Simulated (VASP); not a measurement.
# Ge32H (a cell with a defect): single point with PBEsol

The system is Ge32H (a cell with a defect).

```
CELL_PARAMETERS angstrom
-5.67217 5.67217 5.67217
5.67217 -5.67217 5.67217
5.67217 5.67217 -5.67217
ATOMIC_POSITIONS crystal
Ge 0.99790 0.99778 0.99658
Ge 0.00035 0.25063 0.75473
Ge 0.00245 0.50010 0.49887
Ge 0.00009 0.75051 0.25462
Ge 0.25075 0.00022 0.75472
Ge 0.23747 0.23736 0.49345
Ge 0.25237 0.50007 0.25382
Ge 0.24976 0.74953 0.00417
Ge 0.50022 0.00234 0.49887
Ge 0.50019 0.25225 0.25381
Ge 0.50025 0.50013 0.99145
Ge 0.50017 0.76273 0.75618
Ge 0.75063 0.99996 0.25462
Ge 0.74965 0.24964 0.00417
Ge 0.76286 0.50005 0.75619
Ge 0.74798 0.74787 0.50166
Ge 0.99890 0.99878 0.74830
Ge 0.99717 0.25066 0.50403
Ge 0.00147 0.50007 0.24959
Ge 0.00320 0.75363 0.00706
Ge 0.25077 0.99706 0.50403
Ge 0.24572 0.24560 0.24800
Ge 0.25345 0.50009 0.00188
Ge 0.24662 0.74954 0.75348
Ge 0.50019 0.00136 0.24959
Ge 0.50021 0.25333 0.00188
Ge 0.50015 0.50002 0.68016
Ge 0.50017 0.75454 0.50252
Ge 0.75374 0.00307 0.00705
Ge 0.74966 0.24650 0.75349
Ge 0.75464 0.50006 0.50252
Ge 0.74698 0.74686 0.24869
H 0.50023 0.50008 0.51496
```

```
Program                : VASP 6.6.1
Task                   : single point
Functional             : PBEsol
Potentials or basis    : VASP PAW PBE potentials, release 64 (Ge_d, H)
Cutoff                 : 410 eV
k mesh                 : 1 × 1 × 1, shifted
Occupations            : fermi-dirac, width 0.01 eV
Spin                   : collinear spin
Fixed moment           : 1 μB
Dipole correction      : no
Further INCAR settings : LREAL = Auto; ALGO = Normal; EDIFF = 1e-06; NBANDS = 250
```

```
Pressure                                              : 0.4 GPa
Largest force                                         : 0.084 eV/Å
Net moment                                            : 1.00 μB per cell
Site moments                                          : Ge +0.01, +0.00, +0.02, +0.03, +0.19 (each value once); H +0.01 μB
Valence electrons inside the program's atomic spheres : Ge 12.42, 12.41, 12.40, 12.32, 12.46 (each value once); H 0.53
```

Forces on the atoms (eV/Å):
```
Ge   0.005  0.005  0.003
Ge   0.000 -0.004 -0.007
Ge   0.004 -0.002 -0.005
Ge   0.000  0.006  0.003
Ge  -0.004  0.000 -0.007
Ge  -0.008 -0.008  0.030
Ge   0.009  0.013 -0.009
Ge   0.007 -0.003  0.000
Ge  -0.002  0.005 -0.005
Ge   0.013  0.009 -0.008
Ge   0.048  0.048 -0.050
Ge  -0.031 -0.008  0.007
Ge   0.007  0.000  0.003
Ge  -0.003  0.006  0.000
Ge  -0.007 -0.031  0.008
Ge   0.009  0.009 -0.012
Ge   0.007  0.007 -0.003
Ge  -0.011 -0.002 -0.002
Ge   0.007  0.003 -0.007
Ge  -0.010  0.002  0.004
Ge  -0.003 -0.010 -0.003
Ge   0.015  0.015  0.015
Ge  -0.003 -0.008  0.003
Ge   0.002 -0.003  0.010
Ge   0.003  0.007 -0.007
Ge  -0.008 -0.002  0.002
Ge  -0.015 -0.015  0.018
Ge  -0.017  0.015 -0.015
Ge   0.002 -0.010  0.004
Ge  -0.004  0.002  0.010
Ge   0.014 -0.016 -0.014
Ge  -0.002 -0.002  0.009
H   -0.027 -0.027  0.026
```

Stress tensor (GPa, compression positive):
```
 0.36 -0.24  0.24
-0.24  0.36  0.24
 0.24  0.24  0.36
```

Run time: 26 min on 1 thread of Intel Xeon 8259CL (shared host), peak memory 1 GiB.

Caveat: the k points lie up to 0.78 Å⁻¹ apart; the PAW data sets were made with another functional, which shifts forces and pressure a little; the total moment is fixed, so each spin has its own Fermi level.
